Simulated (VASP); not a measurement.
# VCr (Cmmm) in VASP: a series of runs

Runs on VCr. Level: r2SCAN. Tasks: single point.

Everything below comes from runs of VASP 6.6.1. Logs are shortened: lines on timing, memory, paths and dates and some standing lists are left out, and cuts for length are marked.

## (1) The cell of the first run

Symmetry: Cmmm, No. 65, orthorhombic system. Conventional cell: a = 2.844 Å, b = 4.115 Å, c = 3.920 Å, α = 90.00°, β = 90.00°, γ = 90.00°. Within 3.2 Å of V (site symmetry mmm) lie 8 Cr at 2.42 to 2.84 Å and 6 V at 2.50 to 2.84 Å. Cr (site symmetry mmm) has 8 V at 2.42 to 2.84 Å and 6 Cr at 2.50 to 2.84 Å within 3.2 Å.

## (2) Single point, r2SCAN, collinear spin, ferromagnetic start

POSCAR reads:

```
VCr
1.0
    1.4217810741     -2.0575069894      0.0000000000
    1.4217810741      2.0575069894      0.0000000000
    0.0000000000      0.0000000000      3.9202947908
V Cr
1 1
Direct
    0.5000000000      0.5000000000      0.5000000000
    0.0000000000      0.0000000000      0.0000000000
```

INCAR.step1 reads:

```
PREC     = Accurate       # precision mode
ENCUT    = 520            # plane-wave cutoff, eV
ISMEAR   = -1             # smearing method
SIGMA    = 0.1            # smearing width, eV
LREAL    = False          # projectors in reciprocal space
LASPH    = True           # aspherical terms in the spheres
NELM     = 150            # most SCF steps
ISPIN    = 2              # spin polarisation
MAGMOM   = 1 2.1          # initial moments
LMAXMIX  = 4              # l up to which the mixer works
NBANDS   = 24             # bands
GGA      = PE             # functional
ALGO     = Normal         # electronic algorithm
EDIFF    = 1E-4           # SCF threshold, eV
LWAVE    = True           # write WAVECAR
LCHARG   = False          # write CHGCAR
```

INCAR.step2 reads:

```
PREC     = Accurate       # precision mode
ENCUT    = 520            # plane-wave cutoff, eV
EDIFF    = 1E-6           # SCF threshold, eV
ISMEAR   = -1             # smearing method
SIGMA    = 0.1            # smearing width, eV
LREAL    = False          # projectors in reciprocal space
LASPH    = True           # aspherical terms in the spheres
NELM     = 150            # most SCF steps
ALGO     = Normal         # electronic algorithm
ISIF     = 2              # what is computed and relaxed
LWAVE    = False          # write WAVECAR
LCHARG   = False          # write CHGCAR
ISPIN    = 2              # spin polarisation
MAGMOM   = 1 2.1          # initial moments
LORBIT   = 11             # projections on sites
LMAXMIX  = 4              # l up to which the mixer works
METAGGA  = R2SCAN         # meta-GGA
LMIXTAU  = True         
NBANDS   = 24             # bands
ISTART   = 1
```

KPOINTS reads:

```
Automatic mesh
0
Gamma
  12 12 7
```

Potentials or basis: VASP PAW PBE potentials, release 64 (V_sv, Cr_pv).

Launch:

```bash
> cat potpaw_PBE.64/V_sv/POTCAR potpaw_PBE.64/Cr_pv/POTCAR > POTCAR
> cp INCAR.step1 INCAR
> mpirun -np 1 vasp_std > vasp.out
> cp INCAR.step2 INCAR
> mpirun -np 1 vasp_std > vasp.out
```

OUTCAR:

```text
PREC = Accurate
   ENCUT = 520
   EDIFF = 1E-6
   ISMEAR = -1
   LREAL = False
   LASPH = True
   NELM = 150
   ISIF = 2
   ISPIN = 2
   LORBIT = 11
   METAGGA = R2SCAN
   ISTART = 1

 ion  position               nearest neighbor table
   1  0.500  0.500  0.500-   2 2.42   2 2.42   2 2.42   2 2.42   2 2.84   2 2.84   2 2.84   2 2.84

   2  0.000  0.000  0.000-   1 2.42   1 2.42   1 2.42   1 2.42   1 2.84   1 2.84   1 2.84   1 2.84

  LATTYP: Found a base centered orthorhombic cell.
 ALAT       =     2.8435621482
 B/A-ratio  =     1.4471334771
 C/A-ratio  =     1.3786562721

  Lattice vectors:

 A1 = (   1.4217810741,  -2.0575069894,   0.0000000000)
 A2 = (   1.4217810741,   2.0575069894,   0.0000000000)
 A3 = (   0.0000000000,   0.0000000000,   3.9202947908)

Analysis of symmetry for initial positions (statically):
=====================================================================
 Subroutine PRICEL returns:
 Original cell was already a primitive cell.

 Routine SETGRP: Setting up the symmetry group for a
 base centered orthorhombic supercell.

 Subroutine GETGRP returns: Found  8 space group operations
 (whereof  8 operations were pure point group operations)
 out of a pool of  8 trial point group operations.

The static configuration has the point symmetry D_2h.

Analysis of symmetry for dynamics (positions and initial velocities):
=====================================================================
 Subroutine PRICEL returns:
 Original cell was already a primitive cell.

 Routine SETGRP: Setting up the symmetry group for a
 base centered orthorhombic supercell.

 Subroutine GETGRP returns: Found  8 space group operations
 (whereof  8 operations were pure point group operations)
 out of a pool of  8 trial point group operations.

The dynamic configuration has the point symmetry D_2h.

Analysis of structural, dynamic, and magnetic symmetry:
=====================================================================
 Subroutine PRICEL returns:
 Original cell was already a primitive cell.

 Routine SETGRP: Setting up the symmetry group for a
 base centered orthorhombic supercell.

 Subroutine GETGRP returns: Found  8 space group operations
 (whereof  8 operations were pure point group operations)
 out of a pool of  8 trial point group operations.

The overall configuration has the point symmetry D_2h.

 Subroutine INISYM returns: Found  8 space group operations
 (whereof  8 operations are pure point group operations),
 and found     1 'primitive' translations

----------------------------------------------------------------------------------------

                                     Primitive cell

  volume of cell :      22.9363

  direct lattice vectors                    reciprocal lattice vectors
     1.421781074 -2.057506989  0.000000000     0.351671582 -0.243012540  0.000000000
     1.421781074  2.057506989  0.000000000     0.351671582  0.243012540  0.000000000
     0.000000000  0.000000000  3.920294791     0.000000000  0.000000000  0.255082858

  length of vectors
     2.500959103  2.500959103  3.920294791     0.427466954  0.427466954  0.255082858

  position of ions in fractional coordinates (direct lattice)
     0.500000000  0.500000000  0.500000000
     0.000000000  0.000000000  0.000000000

  ion indices of the primitive-cell ions
   primitive index   ion index
                 1           1
                 2           2

----------------------------------------------------------------------------------------

 KPOINTS: Automatic mesh

Automatic generation of k-mesh.
 Grid dimensions read from file:
 generate k-points for:   12   12    7

 Generating k-lattice:

  Cartesian coordinates                     Fractional coordinates (reciprocal lattice)
     0.029305965 -0.020251045  0.000000000     0.083333333 -0.000000000  0.000000000
     0.029305965  0.020251045  0.000000000    -0.000000000  0.083333333  0.000000000
     0.000000000  0.000000000  0.036440408     0.000000000  0.000000000  0.142857143

  Length of vectors
     0.035622246  0.035622246  0.036440408

  Shift w.r.t. Gamma in fractional coordinates (k-lattice)
     0.000000000  0.000000000  0.000000000

 Subroutine IBZKPT returns following result:
 ===========================================

 Found    172 irreducible k-points:

 Following reciprocal coordinates:
            Coordinates               Weight
  0.000000  0.000000  0.000000      1.000000
  0.083333  0.000000  0.000000      4.000000
  0.166667  0.000000  0.000000      4.000000
  0.250000  0.000000  0.000000      4.000000
  0.333333  0.000000  0.000000      4.000000
  0.416667  0.000000  0.000000      4.000000
[... 16 lines left out ...]
  0.500000  0.166667  0.000000      4.000000
 -0.416667  0.166667  0.000000      4.000000
 [... further k-points ...]
   k-points           NKPTS =    172   k-points in BZ     NKDIM =    172   number of bands    NBANDS=     24
   number of dos      NEDOS =    301   number of ions     NIONS =      2
   total plane-waves  NPLWV =  12000
   dimension x,y,z NGX =    20 NGY =   20 NGZ =   30
   dimension x,y,z NGXF=    40 NGYF=   40 NGZF=   60
   ions per type =               1   1
   NGX,Y,Z   is equivalent  to a cutoff of  13.29, 13.29, 12.72 a.u.
   NGXF,Y,Z  is equivalent  to a cutoff of  26.59, 26.59, 25.44 a.u.
 SYSTEM =  unknown system
   PREC   = accura    normal or accurate (medium, high low for compatibility)
   ISTART =      1    job   : 0-new  1-cont  2-samecut
   ICHARG =      0    charge: 1-file 2-atom 10-const
   ISPIN  =      2    spin polarized calculation?
   LNONCOLLINEAR =      F non collinear calculations
   LSORBIT =      F    spin-orbit coupling
   LASPH  =      T    aspherical Exc in radial PAW
   ENCUT  =  520.0 eV  38.22 Ry    6.18 a.u.   4.65  4.65  7.29*2*pi/ulx,y,z
   NELM   =    150;   NELMIN=  2; NELMDL=  0     # of ELM steps
   EDIFF  = 0.1E-05   stopping-criterion for ELM
   LREAL  =      F    real-space projection
   EDIFFG = 0.1E-04   stopping-criterion for IOM
   NSW    =      0    number of steps for IOM
   IBRION =     -1    ionic relax: 0-MD 1-quasi-New 2-CG
   NFREE  =      0    steps in history (QN), initial steepest desc. (CG)
   ISIF   =      2    stress and relaxation
   ISYM   =      2    0-nonsym 1-usesym 2-fastsym
   POTIM  = 0.5000    time-step for ionic-motion
   TEBEG  =    0.0;   TEEND  =   0.0 temperature during run
   PSTRESS=    0.0 pullay stress
   NELECT =      25.0000    total number of electrons
   NUPDOWN=      -1.0000    fix difference up-down
   EMIN   =  10.00;   EMAX   =-10.00  energy-range for DOS
   EFERMI =   0.00;   METHOD = LEGACY
   ISMEAR =    -1;   SIGMA  =   0.10  broadening in eV -4-tet -1-fermi 0-gaus
   EFERMI_NEDOS =   21; number of points for ismear=-14 and -15
   IALGO  =     38    algorithm
   IMIX   =      4    mixing-type and parameters
     AMIX     =   0.40;   BMIX     =  1.00
     AMIX_MAG =   1.60;   BMIX_MAG =  1.00
  volume/ion in A,a.u.               =      11.47        77.39
  Fermi-wavevector in a.u.,A,eV,Ry     =   1.684796  3.183802 38.620634  2.838537
  Thomas-Fermi vector in A             =   2.767754
   LORBIT       =     11    0 simple, 1 ext, 2 COOP (PROOUT), +10 PAW based schemes
   METAGGA = R2SCAN    functional components
   LHFCALC =     F    Hartree Fock is set to
   AEXX    =    0.0000 exact exchange contribution
   IVDW    =     0    specifies the selected vdW correction
   LEPSILON=     F    determine dielectric tensor
   LRPA    =     F    only Hartree local field effects (RPA)
 spin polarized calculation
  energy-cutoff  :      520.00
  volume of cell :       22.94
 maximum number of plane-waves:       635
   NGX =  9   NGY =  9   NGZ = 15

 number of electron      25.0000014 magnetization      -0.0001145

 number of electron      25.0000014 magnetization       0.0000018

 Free energy of the ion-electron system (eV)
  ---------------------------------------------------
  ext. energy  EPLUGINS =         0.00000000
  ---------------------------------------------------
  free energy    TOTEN  =       -28.98895360 eV

  energy without entropy =      -28.94062001  energy(sigma->0) =      -28.96478680

 E-fermi :  11.2546     XC(G=0): -15.0497

 val. band max:       11.2449485860   @ k =   0.4167   0.0000   0.2857
 cond. band min:      11.2597627236   @ k =  -0.4167   0.4167   0.1429
 fundamental gap:      0.0148141375
 Fermi energy:        11.2545665823

 spin component 1

 k-point     1 :       0.0000    0.0000    0.0000
  band No.  band energies     occupation
      1     -54.9010      1.00000
      2     -33.0319      1.00000
      3     -32.6877      1.00000
      4     -32.5633      1.00000
      5     -27.5648      1.00000
      6     -27.1731      1.00000
[... 16 lines left out ...]
     23      33.5960      0.00000
     24      34.0603      0.00000

 k-point     2 :       0.0833    0.0000    0.0000
  band No.  band energies     occupation
      1     -54.8901      1.00000
      2     -33.0218      1.00000
      3     -32.7126      1.00000
      4     -32.5841      1.00000
      5     -27.5623      1.00000
      6     -27.2150      1.00000
[... 16 lines left out ...]
     23      33.0014      0.00000
     24      33.6172      0.00000
[... 565 lines left out ...]
     23      26.7365      0.00000
     24      27.3534      0.00000

 k-point    24 :      -0.4167    0.1667    0.0000
  band No.  band energies     occupation
      1     -54.7280      1.00000
      2     -33.1751      1.00000
      3     -32.8967      1.00000
      4     -32.7624      1.00000
      5     -27.9289      1.00000
      6     -27.4883      1.00000
[... 16 lines left out ...]
     23      27.7812      0.00000
     24      29.2067      0.00000

 [... further k-points ...]

 spin component 2

 k-point     1 :       0.0000    0.0000    0.0000
  band No.  band energies     occupation
      1     -54.9010      1.00000
      2     -33.0319      1.00000
      3     -32.6878      1.00000
      4     -32.5633      1.00000
      5     -27.5648      1.00000
      6     -27.1731      1.00000
[... 16 lines left out ...]
     23      33.5960      0.00000
     24      34.0604      0.00000

 k-point     2 :       0.0833    0.0000    0.0000
  band No.  band energies     occupation
      1     -54.8901      1.00000
      2     -33.0218      1.00000
      3     -32.7126      1.00000
      4     -32.5841      1.00000
      5     -27.5623      1.00000
      6     -27.2150      1.00000
[... 16 lines left out ...]
     23      33.0014      0.00000
     24      33.6172      0.00000
[... 565 lines left out ...]
     23      26.7365      0.00000
     24      27.3534      0.00000

 k-point    24 :      -0.4167    0.1667    0.0000
  band No.  band energies     occupation
      1     -54.7280      1.00000
      2     -33.1751      1.00000
      3     -32.8967      1.00000
      4     -32.7625      1.00000
      5     -27.9288      1.00000
      6     -27.4883      1.00000
[... 16 lines left out ...]
     23      27.7812      0.00000
     24      29.2067      0.00000

 [... further k-points ...]
[... 5 lines left out ...]
  --------------------------------------------------------------------------------------
  -------------------------------------------------------------------------------------
  Total        2.3544559      2.2548489      2.5048872     -0.0000000      0.0000000      0.0000000
  in kB      164.4668492    157.5089587    174.9749907     -0.0000000      0.0000000      0.0000000
  external PRESSURE =     165.6502662 kB  Pullay stress =       0.0000000 kB

 VOLUME and BASIS-vectors are now :
 -----------------------------------------------------------------------------
  energy-cutoff  :      520.00
  volume of cell :       22.94
      direct lattice vectors                 reciprocal lattice vectors
     1.421781074 -2.057506989  0.000000000     0.351671582 -0.243012540  0.000000000
     1.421781074  2.057506989  0.000000000     0.351671582  0.243012540  0.000000000
     0.000000000  0.000000000  3.920294791     0.000000000  0.000000000  0.255082858

 POSITION                                       TOTAL-FORCE (eV/Angst)
 -----------------------------------------------------------------------------------
      1.42178      0.00000      1.96015         0.000000      0.000000      0.000000
      0.00000      0.00000      0.00000        -0.000000      0.000000      0.000000
 -----------------------------------------------------------------------------------
    total drift:                                0.000000      0.000000      0.000000

  FREE ENERGIE OF THE ION-ELECTRON SYSTEM (eV)
  ---------------------------------------------------
  free  energy   TOTEN  =       -28.9889535973 eV

  energy  without entropy=      -28.9406200077  energy(sigma->0) =      -28.96478680

 total charge

# of ion       s       p       d       tot
------------------------------------------
    1        2.375   6.296   3.203  11.874
    2        0.697   6.416   4.262  11.376
--------------------------------------------------
tot          3.072  12.712   7.465  23.250

 magnetization (x)

# of ion       s       p       d       tot
------------------------------------------
    1        0.000   0.000   0.000   0.000
    2        0.000   0.000  -0.000  -0.000
--------------------------------------------------
tot          0.000   0.000   0.000   0.000
```

It took 6.2 min on 1 thread of AMD EPYC 9R45 (Zen 5), shared host; peak memory 0.23 GiB.

Results:

```
Free energy                                           : -28.9890 eV
Pressure                                              : 16.6 GPa
Net moment                                            : 0.00 μB per cell
Valence electrons inside the program's atomic spheres : V 11.87; Cr 11.38
```

Stress tensor (GPa, compression positive):
```
16.45  0.00  0.00
 0.00 15.75  0.00
 0.00  0.00 17.50
```

Levels at points of the mesh, in eV from the Fermi level:
Spin up:
```tsv
k point	band 11	band 12	band 13	band 14	band 15	band 16
(0.00, 0.00, 0.00)	-0.45	-0.15	0.32	1.97	2.00	2.31
(0.50, 0.00, 0.00)	-1.55	-1.12	-0.86	1.45	2.34	2.55
(0.50, 0.50, 0.00)	-2.05	1.26	2.54	3.05	3.09	3.79
```
Spin down:
```csv
k point,band 10,band 11,band 12,band 13,band 14,band 15,band 16,band 17
"(0.00, 0.00, 0.00)",-1.83,-0.45,-0.15,0.32,1.97,2.00,2.31,2.82
"(0.50, 0.00, 0.00)",-1.80,-1.55,-1.12,-0.86,1.45,2.34,2.55,3.59
"(0.50, 0.50, 0.00)",-4.02,-2.05,1.26,2.54,3.05,3.09,3.79,3.91
```

Caveat: the cell stands under pressure; the moments typed at the start vanished in this run; the PAW data sets were made with another functional, which shifts forces and pressure a little.

[end of part 1 of 2]
